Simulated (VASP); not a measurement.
# CsMgF3 (Pm-3m) in VASP: a series of runs

The runs below take CsMgF3 through single point, with PBEsol+D3(BJ).

All numbers are computed with VASP 6.6.1; they aren't measurements. Logs are shortened: lines on timing, memory, paths and dates and some standing lists are left out, and cuts for length are marked.

**1. The cell of the first run**

Symmetry: Pm-3m, No. 221, cubic system. The conventional cell has a = 4.252 Å, b = 4.252 Å, c = 4.252 Å, α = 90.00°, β = 90.00°, γ = 90.00°. Cs (site symmetry m-3m) has 12 F at 3.01 Å and 8 Mg at 3.68 Å within 4.0 Å. Within 2.8 Å of Mg (site symmetry m-3m) lie 6 F at 2.13 Å. F (site symmetry 4/mmm) has 2 Mg at 2.13 Å within 2.8 Å.

**2. Single point, PBEsol+D3(BJ)**

The input, INCAR:

```
SYSTEM = CsMgF3
ALGO = Normal
EDIFF = 1E-6
ENCUT = 600
GGA = PS
GGA_COMPAT = .FALSE.
ISIF = 2
ISMEAR = 0
IVDW = 12
LASPH = .TRUE.
LCHARG = .TRUE.
LELF = .TRUE.
LREAL = .FALSE.
LVHAR = .TRUE.
LWAVE = .FALSE.
NBANDS = 24
NELM = 120
PREC = Accurate
SIGMA = 0.01
```

The input, KPOINTS:

```
k-points
0
G
  3 3 3
  0 0 0
```

The input, POSCAR:

```
CsMgF3
1.0
    4.2523070000      0.0000000000      0.0000000000
    0.0000000000      4.2523070000      0.0000000000
    0.0000000000      0.0000000000      4.2523070000
Cs Mg F
1 1 3
Direct
    0.0000000000      0.0000000000      0.0000000000
    0.5000000000      0.5000000000      0.5000000000
    0.0000000000      0.5000000000      0.5000000000
    0.5000000000      0.0000000000      0.5000000000
    0.5000000000      0.5000000000      0.0000000000
```

Potentials or basis: VASP PAW PBE potentials, release 64 (Cs_sv, Mg, F).

Launch:

```sh
$ cat potpaw_PBE.64/Cs_sv/POTCAR potpaw_PBE.64/Mg/POTCAR potpaw_PBE.64/F/POTCAR > POTCAR
$ mpirun -np 1 vasp_std > vasp.out
```

OUTCAR:

```text
SYSTEM = CsMgF3
   EDIFF = 1E-6
   ENCUT = 600
   GGA = PS
   ISIF = 2
   ISMEAR = 0
   IVDW = 12
   LASPH = .TRUE.
   LREAL = .FALSE.
   NELM = 120
   PREC = Accurate
 IVDW          = 12

 ion  position               nearest neighbor table
   1  0.000  0.000  0.000-
   2  0.500  0.500  0.500-   3 2.13   4 2.13   5 2.13   5 2.13   4 2.13   3 2.13
   3  0.000  0.500  0.500-   2 2.13   2 2.13
   4  0.500  0.000  0.500-   2 2.13   2 2.13
   5  0.500  0.500  0.000-   2 2.13   2 2.13

  LATTYP: Found a simple cubic cell.
 ALAT       =     4.2523070000

  Lattice vectors:

 A1 = (   4.2523070000,   0.0000000000,   0.0000000000)
 A2 = (   0.0000000000,   4.2523070000,   0.0000000000)
 A3 = (   0.0000000000,   0.0000000000,   4.2523070000)

Analysis of symmetry for initial positions (statically):
=====================================================================
 Subroutine PRICEL returns:
 Original cell was already a primitive cell.

 Routine SETGRP: Setting up the symmetry group for a
 simple cubic supercell.

 Subroutine GETGRP returns: Found 48 space group operations
 (whereof 48 operations were pure point group operations)
 out of a pool of 48 trial point group operations.

The static configuration has the point symmetry O_h .

Analysis of symmetry for dynamics (positions and initial velocities):
=====================================================================
 Subroutine PRICEL returns:
 Original cell was already a primitive cell.

 Routine SETGRP: Setting up the symmetry group for a
 simple cubic supercell.

 Subroutine GETGRP returns: Found 48 space group operations
 (whereof 48 operations were pure point group operations)
 out of a pool of 48 trial point group operations.

The dynamic configuration has the point symmetry O_h .

 Subroutine INISYM returns: Found 48 space group operations
 (whereof 48 operations are pure point group operations),
 and found     1 'primitive' translations

----------------------------------------------------------------------------------------

                                     Primitive cell

  volume of cell :      76.8907

  direct lattice vectors                    reciprocal lattice vectors
[... 68 lines left out ...]
   LSORBIT =      F    spin-orbit coupling
   LASPH  =      T    aspherical Exc in radial PAW
   ENCUT  =  600.0 eV  44.10 Ry    6.64 a.u.   8.49  8.49  8.49*2*pi/ulx,y,z
   NELM   =    120;   NELMIN=  2; NELMDL= -5     # of ELM steps
   EDIFF  = 0.1E-05   stopping-criterion for ELM
   LREAL  =      F    real-space projection
   EDIFFG = 0.1E-04   stopping-criterion for IOM
   NSW    =      0    number of steps for IOM
   IBRION =     -1    ionic relax: 0-MD 1-quasi-New 2-CG
   NFREE  =      0    steps in history (QN), initial steepest desc. (CG)
   ISIF   =      2    stress and relaxation
   ISYM   =      2    0-nonsym 1-usesym 2-fastsym
   POTIM  = 0.5000    time-step for ionic-motion
   TEBEG  =    0.0;   TEEND  =   0.0 temperature during run
   PSTRESS=    0.0 pullay stress
   NELECT =      32.0000    total number of electrons
   NUPDOWN=      -1.0000    fix difference up-down
   EMIN   =  10.00;   EMAX   =-10.00  energy-range for DOS
   EFERMI =   0.00;   METHOD = LEGACY
   ISMEAR =     0;   SIGMA  =   0.01  broadening in eV -4-tet -1-fermi 0-gaus
   EFERMI_NEDOS =   21; number of points for ismear=-14 and -15
   IALGO  =     38    algorithm
   IMIX   =      4    mixing-type and parameters
     AMIX     =   0.40;   BMIX     =  1.00
     AMIX_MAG =   1.60;   BMIX_MAG =  1.00
  volume/ion in A,a.u.               =      15.38       103.78
  Fermi-wavevector in a.u.,A,eV,Ry     =   1.222269  2.309754 20.326316  1.493942
  Thomas-Fermi vector in A             =   2.357422
   LORBIT       =      0    0 simple, 1 ext, 2 COOP (PROOUT), +10 PAW based schemes
   GGA     = PS    functional components
   LHFCALC =     F    Hartree Fock is set to
   AEXX    =    0.0000 exact exchange contribution
   IVDW    =    12    specifies the selected vdW correction
   LEPSILON=     F    determine dielectric tensor
   LRPA    =     F    only Hartree local field effects (RPA)
 non-spin polarized calculation
 Gauss-broadening in eV      SIGMA  =   0.01
  energy-cutoff  :      600.00
  volume of cell :       76.89
 maximum number of plane-waves:      2601
 NGX is ok and might be reduce to    36
   NGX = 17   NGY = 17   NGZ = 17

 number of electron      32.0000038 magnetization

 Free energy of the ion-electron system (eV)
  ---------------------------------------------------
  ext. energy  EPLUGINS =         0.00000000
  ---------------------------------------------------
  free energy    TOTEN  =       -24.57479081 eV

  energy without entropy =      -24.57479081  energy(sigma->0) =      -24.57479081

 E-fermi :  -1.1831     XC(G=0):  -9.8947

 val. band max:       -1.2503714321   @ k =   0.0000   0.0000   0.0000
 cond. band min:       5.2588724900   @ k =   0.0000   0.0000   0.0000
 fundamental gap:      6.5092439221
 Fermi energy:        -1.1830921400

 k-point     1 :       0.0000    0.0000    0.0000
  band No.  band energies     occupation
      1     -21.1016      2.00000
      2     -20.5029      2.00000
      3     -20.5029      2.00000
      4     -17.9001      2.00000
      5      -5.4251      2.00000
      6      -5.4251      2.00000
[... 97 lines left out ...]
     23      11.6254      0.00000
     24      13.4139      0.00000

------------------------ aborting loop because EDIFF is reached ----------------------------------------

 Edisp (eV)   -0.76012

 E8    (eV) :    -0.5240

  FORCE on cell =-STRESS in cart. coord.  units (eV):
  Direction    XX          YY          ZZ          XY          YZ          ZX
  --------------------------------------------------------------------------------------
  -------------------------------------------------------------------------------------
  Total      -2.49484    -2.49484    -2.49484    -0.00000    -0.00000     0.00000
  in kB     -51.98514   -51.98514   -51.98514    -0.00000    -0.00000     0.00000
  external pressure =      -51.99 kB  Pullay stress =        0.00 kB

 VOLUME and BASIS-vectors are now :
 -----------------------------------------------------------------------------
  energy-cutoff  :      600.00
  volume of cell :       76.89
      direct lattice vectors                 reciprocal lattice vectors
     4.252307000  0.000000000  0.000000000     0.235166464  0.000000000  0.000000000
     0.000000000  4.252307000  0.000000000     0.000000000  0.235166464  0.000000000
     0.000000000  0.000000000  4.252307000     0.000000000  0.000000000  0.235166464

 POSITION                                       TOTAL-FORCE (eV/Angst)
 -----------------------------------------------------------------------------------
      0.00000      0.00000      0.00000         0.000000      0.000000      0.000000
      2.12615      2.12615      2.12615         0.000000      0.000000      0.000000
      0.00000      2.12615      2.12615         0.000000      0.000000      0.000000
      2.12615      0.00000      2.12615         0.000000      0.000000      0.000000
      2.12615      2.12615      0.00000         0.000000      0.000000      0.000000
 -----------------------------------------------------------------------------------
    total drift:                                0.000000      0.000000      0.000000

  FREE ENERGIE OF THE ION-ELECTRON SYSTEM (eV)
  ---------------------------------------------------
  free  energy   TOTEN  =       -25.3349125881 eV

  energy  without entropy=      -25.3349125881  energy(sigma->0) =      -25.33491259
```

OSZICAR:

```text
N       E                     dE             d eps       ncg     rms          rms(c)
DAV:   1     0.204984362975E+03    0.20498E+03   -0.18235E+04   192   0.140E+03
DAV:   2    -0.151386966249E+02   -0.22012E+03   -0.20962E+03   272   0.281E+02
DAV:   3    -0.265791322597E+02   -0.11440E+02   -0.11386E+02   232   0.630E+01
DAV:   4    -0.266535766736E+02   -0.74444E-01   -0.74438E-01   200   0.578E+00
DAV:   5    -0.266539834788E+02   -0.40681E-03   -0.40679E-03   240   0.421E-01    0.809E+00
DAV:   6    -0.245889230627E+02    0.20651E+01   -0.62669E+00   216   0.223E+01    0.279E+00
DAV:   7    -0.245989787616E+02   -0.10056E-01   -0.78560E-01   192   0.459E+00    0.192E+00
DAV:   8    -0.245784357014E+02    0.20543E-01   -0.98732E-02   208   0.281E+00    0.448E-01
DAV:   9    -0.245744234000E+02    0.40123E-02   -0.20075E-02   224   0.107E+00    0.988E-02
DAV:  10    -0.245747845417E+02   -0.36114E-03   -0.15662E-03   192   0.259E-01    0.221E-02
DAV:  11    -0.245747907547E+02   -0.62129E-05   -0.53449E-05   232   0.495E-02    0.590E-03
DAV:  12    -0.245747908070E+02   -0.52313E-07   -0.45924E-06   216   0.172E-02
   1 F= -.25334913E+02 E0= -.25334913E+02  d E =-.137667E-22
```

stdout:

```text
POSCAR found type information on POSCAR CsMgF
 POSCAR found :  3 types and       5 ions
 scaLAPACK will be used
 -----------------------------------------------------------------------------
|                                                                             |
|                                                                             |
|     You enforced a specific xc type in the INCAR file but a different       |
|     I HOPE YOU KNOW WHAT YOU ARE DOING!                                     |
|                                                                             |
 -----------------------------------------------------------------------------

 LDA part: xc-table for (Slater+PW92), standard interpolation
 POSCAR, INCAR and KPOINTS ok, starting setup
 FFT: planning ... GRIDC
 FFT: planning ... GRID_SOFT
 FFT: planning ... GRID
 WAVECAR not read
 entering main loop
```

Wall time 17 s (1 thread of AMD EPYC 7R13, shared host); peak memory 0.21 GiB.

What came out:

```yaml
Free_energy: -25.3349 eV
Pressure: -5.2 GPa
Band_gap_on_the_k_mesh: 6.51 eV
Dispersion_energy_per_atom: -0.152 eV
```

Caveat: the k points lie up to 0.49 Å⁻¹ apart; three body term missing; the PAW data sets were made with another functional, which shifts forces and pressure a little; spin-orbit coupling is left out, which moves the levels of the heavy elements.

(Continued in part 2 of 2.)
